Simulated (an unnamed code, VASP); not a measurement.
# Zn (Zinc): VASP beside the unnamed code, part 2 of 2

One calculation is typed for both programs; each brings its own data sets. How far apart do they land? The structure shown comes from an earlier run, which isn't shown and may have moved the atoms alone.

VASP 6.6.1 and the unnamed code.

So far: The starting structure; the unnamed code: elastic constants, LDA.

### Step 3. VASP: elastic constants, LDA

Level of this step: LDA; plane waves and PAW (Zn) (VASP).

The same cell, functional (in two slightly different forms), mesh and smearing now go to VASP, with its own data sets.

Lines of VASP's logs that name or quote its potential files are left out.

The input, INCAR:

```
SYSTEM = Zn
PREC = Accurate
ENCUT = 500
EDIFF = 1E-08
NELM = 120
ISMEAR = -1
SIGMA = 0.15
LREAL = .FALSE.
ALGO = Normal
GGA = PW92
NBANDS = 18
LORBIT = 11
LWAVE = .FALSE.
LCHARG = .FALSE.
ISIF = 3
IBRION = 6
NFREE = 2
POTIM = 0.015
NSW = 1
LASPH = .TRUE.
GGA_COMPAT = .FALSE.
KPAR = 2
```

The input, POSCAR:

```
Zn
1.0
    2.5631997508      0.0000000000      0.0000000000
   -1.2815998754      2.2197960992      0.0000000000
    0.0000000000      0.0000000000      4.7850308333
Zn
2
Direct
    0.3333333334      0.6666666668      0.2500000000
    0.6666666668      0.3333333334      0.7500000000
```

The input, KPOINTS:

```
Automatic mesh
0
Gamma
24 24 12
0 0 0
```

PAW data sets: Zn (LDA family, release 64).

Run with:

```sh
$ mpirun -np 2 vasp_std
```

Numbers of over 12 decimals in the logs are rounded to 6 here.

What it wrote:

```text
[banner, memory and clock lines left out]
running    2 mpi-ranks, on    1 nodes
 distrk:  each k-point on    1 cores,    2 groups
 distr:  one band on    1 cores,    1 groups

 POSCAR found type information on POSCAR Zn
 POSCAR found :  1 types and       2 ions
|                                                                             |
|               ----> ADVICE to this user running VASP <----                  |
|                                                                             |
|     You enforced a specific xc type in the INCAR file but a different       |
|     [... a line on the potential file left out ...]
|     I HOPE YOU KNOW WHAT YOU ARE DOING!                                     |
|                                                                             |

 LDA part: xc-table for (Slater(with rela. corr.)+PW92), standard interpolation
 POSCAR, INCAR and KPOINTS ok, starting setup
 FFT: planning ... GRIDC
 FFT: planning ... GRID_SOFT
 FFT: planning ... GRID
 WAVECAR not read
 entering main loop
       N       E                     dE             d eps       ncg     rms          rms(c)
DAV:   1     0.104439896920E+03    0.10444E+03   -0.12300E+04 16132   0.213E+03
DAV:   2     0.317338972582E-01   -0.10441E+03   -0.10162E+03 15450   0.297E+02
DAV:   3    -0.405881342871E+01   -0.40905E+01   -0.40760E+01 17212   0.675E+01
DAV:   4    -0.407954491389E+01   -0.20731E-01   -0.20726E-01 16912   0.486E+00
DAV:   5    -0.407957223343E+01   -0.27320E-04   -0.27319E-04 16676   0.157E-01    0.517E+00
DAV:   6    -0.378993535481E+01    0.28964E+00   -0.11126E+00 16588   0.236E+01    0.363E+00
DAV:   7    -0.376764038434E+01    0.22295E-01   -0.45817E-02 19608   0.384E+00    0.182E+00
DAV:   8    -0.375769728008E+01    0.99431E-02   -0.30958E-03 21084   0.805E-01    0.540E-02
DAV:   9    -0.375766428453E+01    0.32996E-04   -0.28350E-04 19768   0.205E-01    0.296E-02
DAV:  10    -0.375766749851E+01   -0.32140E-05   -0.18738E-05 16630   0.392E-02    0.248E-03
DAV:  11    -0.375766748269E+01    0.15826E-07   -0.66112E-07 16920   0.106E-02    0.207E-03
DAV:  12    -0.375766748922E+01   -0.65343E-08   -0.14307E-08 12890   0.153E-03
   1 F= -.37576675E+01 E0= -.37435210E+01  d E =-.282930E-01
[... from here on, the cycles between the ionic steps are left out ...]
   2 F= -.37556127E+01 E0= -.37406799E+01  d E =-.298656E-01
   3 F= -.37509541E+01 E0= -.37371297E+01  d E =-.276489E-01
   8 F= -.37561244E+01 E0= -.37418175E+01  d E =-.286140E-01
   9 F= -.37561244E+01 E0= -.37418174E+01  d E =-.286140E-01
  10 F= -.37569263E+01 E0= -.37427725E+01  d E =-.283075E-01
  11 F= -.37569263E+01 E0= -.37427725E+01  d E =-.283076E-01
  12 F= -.37569199E+01 E0= -.37427740E+01  d E =-.282917E-01
  13 F= -.37569199E+01 E0= -.37427740E+01  d E =-.282917E-01
  14 F= -.37575965E+01 E0= -.37434482E+01  d E =-.282966E-01
  15 F= -.37575965E+01 E0= -.37434482E+01  d E =-.282966E-01
  16 F= -.37573283E+01 E0= -.37431814E+01  d E =-.282939E-01
 Finite differences progress:
  Degree of freedom:   8/  8
  Displacement:        1/  2
  Total:              15/ 16
 bond charge predicted
       N       E                     dE             d eps       ncg     rms          rms(c)
DAV:   1    -0.375683014762E+01    0.49816E-03   -0.36412E+00 24708   0.144E+01    0.809E-02
DAV:   2    -0.375737972154E+01   -0.54957E-03   -0.63000E-03 24384   0.824E-01    0.463E-02
DAV:   3    -0.375733371295E+01    0.46009E-04   -0.52466E-05 27070   0.929E-02    0.140E-02
DAV:   4    -0.375732856601E+01    0.51469E-05   -0.90518E-06 26916   0.404E-02    0.227E-03
DAV:   5    -0.375732833593E+01    0.23008E-06   -0.60272E-07 25610   0.648E-03    0.880E-04
DAV:   6    -0.375732830377E+01    0.32159E-07   -0.50119E-08 24662   0.190E-03    0.232E-04
DAV:   7    -0.375732830168E+01    0.20868E-08   -0.47311E-09 13834   0.668E-04
  17 F= -.37573283E+01 E0= -.37431814E+01  d E =-.282939E-01
 Finite differences progress:
  Degree of freedom:   8/  8
  Displacement:        2/  2
  Total:              16/ 16
```

From OUTCAR (step 3):

```text
ion  position               nearest neighbor table
   1  0.333  0.667  0.250-   2 2.81   2 2.81   2 2.81   2 2.81   2 2.81   2 2.81
   2  0.667  0.333  0.750-   1 2.81   1 2.81   1 2.81   1 2.81   1 2.81   1 2.81

  LATTYP: Found a hexagonal cell.
 ALAT       =     2.5631997508
 C/A-ratio  =     1.8668193268

 Subroutine GETGRP returns: Found 24 space group operations
 (whereof 12 operations were pure point group operations)

The static configuration has the point symmetry D_3d.
 The point group associated with its full space group is D_6h.

 Found    427 irreducible k-points:

   k-points           NKPTS =    427   k-points in BZ     NKDIM =    427   number of bands    NBANDS=     18

   dimension x,y,z NGX =    20 NGY =   20 NGZ =   36
   dimension x,y,z NGXF=    40 NGYF=   40 NGZF=   72

   ENCUT  =  500.0 eV  36.75 Ry    6.06 a.u.   4.67  4.67  8.72*2*pi/ulx,y,z

   NELECT =      24.0000    total number of electrons

 k-points in reciprocal lattice and weights: Automatic mesh
   0.00000000  0.00000000  0.00000000       0.000
   0.04166667 -0.00000000  0.00000000       0.001
   0.08333333 -0.00000000  0.00000000       0.001
   0.12500000 -0.00000000  0.00000000       0.001
   0.16666667 -0.00000000  0.00000000       0.001
   0.20833333 -0.00000000  0.00000000       0.001
   0.25000000 -0.00000000  0.00000000       0.001
   0.29166667 -0.00000000  0.00000000       0.001
   0.33333333  0.00000000  0.00000000       0.001
[...]
0.33333333  0.29166667  0.50000000       0.002
   0.33333333  0.33333333  0.50000000       0.000

 average (electrostatic) potential at core
       1 -37.4892       2 -37.4892

 E-fermi :   3.7346

 k-point     1 :       0.0000    0.0000    0.0000
  band No.  band energies     occupation
    ...
      9      -3.8761      2.00000
     10      -3.6261      2.00000
     11      -3.6261      2.00000
     12      -0.4795      2.00000
     13       0.6625      2.00000
     14      18.0974      0.00000
     15      22.0633      0.00000
     16      22.6503      0.00000
     17      22.6503      0.00000
     18      24.1188      0.00000

 k-point     2 :       0.0417   -0.0000    0.0000
  band No.  band energies     occupation
    ...
      9      -3.8821      2.00000
     10      -3.6695      2.00000
     11      -3.6253      2.00000
     12      -0.3791      2.00000
     13       0.6885      2.00000
     14      18.1607      0.00000
     15      21.3465      0.00000
     16      21.9828      0.00000
     17      22.0838      0.00000
     18      23.4008      0.00000

 k-point     3 :       0.0833   -0.0000    0.0000
  band No.  band energies     occupation
    ...
      9      -3.8993      2.00000
     10      -3.7766      2.00000
     11      -3.6236      2.00000
     12      -0.0942      2.00000
     13       0.7686      2.00000
     14      18.3472      0.00000
     15      19.2781      0.00000
     16      20.9001      0.00000
     17      21.9510      0.00000
     18      22.8569      0.00000

  Total        0.1318970      0.1318970      0.0737326      0.0000000      0.0000000      0.0000000
  in kB        7.7618513      7.7618513      4.3390002      0.0000000      0.0000000      0.0000000
  external PRESSURE =       6.6209009 kB  Pullay stress =       0.0000000 kB

  energy-cutoff  :      500.00
  volume of cell :       27.23
      direct lattice vectors                 reciprocal lattice vectors
     2.563199751  0.000000000  0.000000000     0.390137366  0.225245913  0.000000000
    -1.281599875  2.219796099  0.000000000     0.000000000  0.450491827  0.000000000
     0.000000000  0.000000000  4.785030833     0.000000000  0.000000000  0.208985069

 POSITION                                       TOTAL-FORCE (eV/Angst)
 -----------------------------------------------------------------------------------
      0.00000      1.47986      1.18126         0.000000      0.000000      0.044617
      1.28160      0.73993      3.58877        -0.000000     -0.000000     -0.044617
 -----------------------------------------------------------------------------------
    total drift:                               -0.000000     -0.000000     -0.000164

  FREE ENERGIE OF THE ION-ELECTRON SYSTEM (eV)
  ---------------------------------------------------
  free  energy   TOTEN  =        -3.7573283017 eV

  energy  without entropy=       -3.7290344189  energy(sigma->0) =       -3.74318136

  SYMMETRIZED ELASTIC MODULI (kBar)
 Direction    XX          YY          ZZ          XY          YZ          ZX
 --------------------------------------------------------------------------------
 XX        2293.1471    657.2231    678.3082      0.0000      0.0000      0.0000
 YY         657.2231   2293.1471    678.3082     -0.0000      0.0000      0.0000
 ZZ         678.3082    678.3082    946.6845      0.0000      0.0000      0.0000
 XY           0.0000      0.0000      0.0000    817.9620      0.0000      0.0000
 YZ           0.0000      0.0000      0.0000      0.0000    391.3597      0.0000
 ZX           0.0000      0.0000      0.0000      0.0000      0.0000    391.3598
 --------------------------------------------------------------------------------

 Eigenvectors and eigenvalues of the dynamical matrix
 ----------------------------------------------------

   1 f  =    4.714990 THz    29.625157 2PiTHz  157.275142 cm-1    19.499624 meV
             X         Y         Z           dx          dy          dz
      0.000000  1.479864  1.196258     0.000000   -0.000000    0.707107
      1.281600  0.739932  3.588773     0.000000   -0.000000   -0.707107

   2 f  =    2.254777 THz    14.167183 2PiTHz   75.211273 cm-1     9.325005 meV
             X         Y         Z           dx          dy          dz
      0.000000  1.479864  1.196258    -0.000000   -0.707107   -0.000000
      1.281600  0.739932  3.588773     0.000000    0.707107   -0.000000

   3 f  =    2.254777 THz    14.167183 2PiTHz   75.211273 cm-1     9.325005 meV
             X         Y         Z           dx          dy          dz
      0.000000  1.479864  1.196258     0.707107   -0.000000    0.000000
      1.281600  0.739932  3.588773    -0.707107    0.000000    0.000000

   4 f  =    0.000000 THz     0.000000 2PiTHz    0.000002 cm-1     0.000000 meV
             X         Y         Z           dx          dy          dz
      0.000000  1.479864  1.196258    -0.015479   -0.377344    0.597806
      1.281600  0.739932  3.588773    -0.015479   -0.377344    0.597806

   5 f/i=    0.000000 THz     0.000000 2PiTHz    0.000001 cm-1     0.000000 meV
             X         Y         Z           dx          dy          dz
      0.000000  1.479864  1.196258     0.699229    0.079886    0.068530
      1.281600  0.739932  3.588773     0.699229    0.079886    0.068530

   6 f/i=    0.000000 THz     0.000000 2PiTHz    0.000001 cm-1     0.000000 meV
             X         Y         Z           dx          dy          dz
      0.000000  1.479864  1.196258     0.104109   -0.592647   -0.371391
      1.281600  0.739932  3.588773     0.104109   -0.592647   -0.371391

 ELASTIC MODULI CONTR FROM IONIC RELAXATION (kBar)
 Direction    XX          YY          ZZ          XY          YZ          ZX
 --------------------------------------------------------------------------------
 XX          -2.8450      2.8450     -0.0000     -0.0000      0.0000      0.0000
 YY           2.8450     -2.8450     -0.0000      0.0000      0.0000      0.0000
 ZZ          -0.0000     -0.0000     -0.0000     -0.0000      0.0000      0.0000
 XY          -0.0000      0.0000     -0.0000     -2.8450      0.0000      0.0000
 YZ           0.0000      0.0000      0.0000      0.0000      0.0000      0.0000
 ZX           0.0000      0.0000      0.0000      0.0000      0.0000      0.0000
 --------------------------------------------------------------------------------

 TOTAL ELASTIC MODULI (kBar)
 Direction    XX          YY          ZZ          XY          YZ          ZX
 --------------------------------------------------------------------------------
 XX        2290.3020    660.0681    678.3082     -0.0000      0.0000      0.0000
 YY         660.0681   2290.3020    678.3082      0.0000      0.0000      0.0000
 ZZ         678.3082    678.3082    946.6845     -0.0000      0.0000      0.0000
 XY          -0.0000      0.0000     -0.0000    815.1170      0.0000      0.0000
 YZ           0.0000      0.0000      0.0000      0.0000    391.3597      0.0000
 ZX           0.0000      0.0000      0.0000      0.0000      0.0000    391.3598
 --------------------------------------------------------------------------------

 total charge
# of ion       s       p       d       tot
------------------------------------------
    1        0.619   0.534   9.729  10.883
    2        0.619   0.534   9.729  10.883
--------------------------------------------------
tot          1.238   1.069  19.458  21.765

[... 3 further parts left out ...]
```

Levels, forces or a CONTCAR printed for this step are those of its last displaced cell, not of the structure at rest.

### Step 4. Comparison

Known differences besides the potentials themselves: the cutoff is 420 eV in the unnamed code and 500 eV in VASP; VASP's log shows a relativistic correction to its local exchange, the unnamed code's none; VASP takes each elastic constant from one size of strain, the unnamed code from those that its log lists. Total energies have different zeros and are not compared.

The two programs side by side:

```csv
quantity,unnamed code,VASP,difference
C11 (GPa),226.2,229.0,-1.25 %
C22 (GPa),226.2,229.0,-1.25 %
C33 (GPa),92.0,94.7,-2.82 %
C12 (GPa),64.6,66.0,-2.13 %
C13 (GPa),66.9,67.8,-1.38 %
C23 (GPa),66.9,67.8,-1.38 %
C44 (GPa),38.4,39.1,-1.80 %
C55 (GPa),38.4,39.1,-1.80 %
C66 (GPa),80.8,81.5,-0.89 %
```

### Step 5. Outcome

* difference in C33 (elastic constants, LDA): -2.8 %

**Reading.** The difference in C33 is -2.8 % (elastic constants, LDA), within the 5 % picked in this series as the mark of a large difference. How closely two codes agree says nothing of how well the functional describes the real material.

[Lines on the potential files, build, host, timing and source positions are cut from VASP's logs without a mark.]

[Logs are printed without paths, hosts, clocks, repeated set-up lines and the standing remarks that a program may print on its own settings, such as how far it seeks lower states.]

[Hosts, paths, dates, database ids (printed as entryN), source tags and the programs' standing remarks are cut or masked in the printed files.]

[VASP runs that did not converge can be left out without a line of their own.]
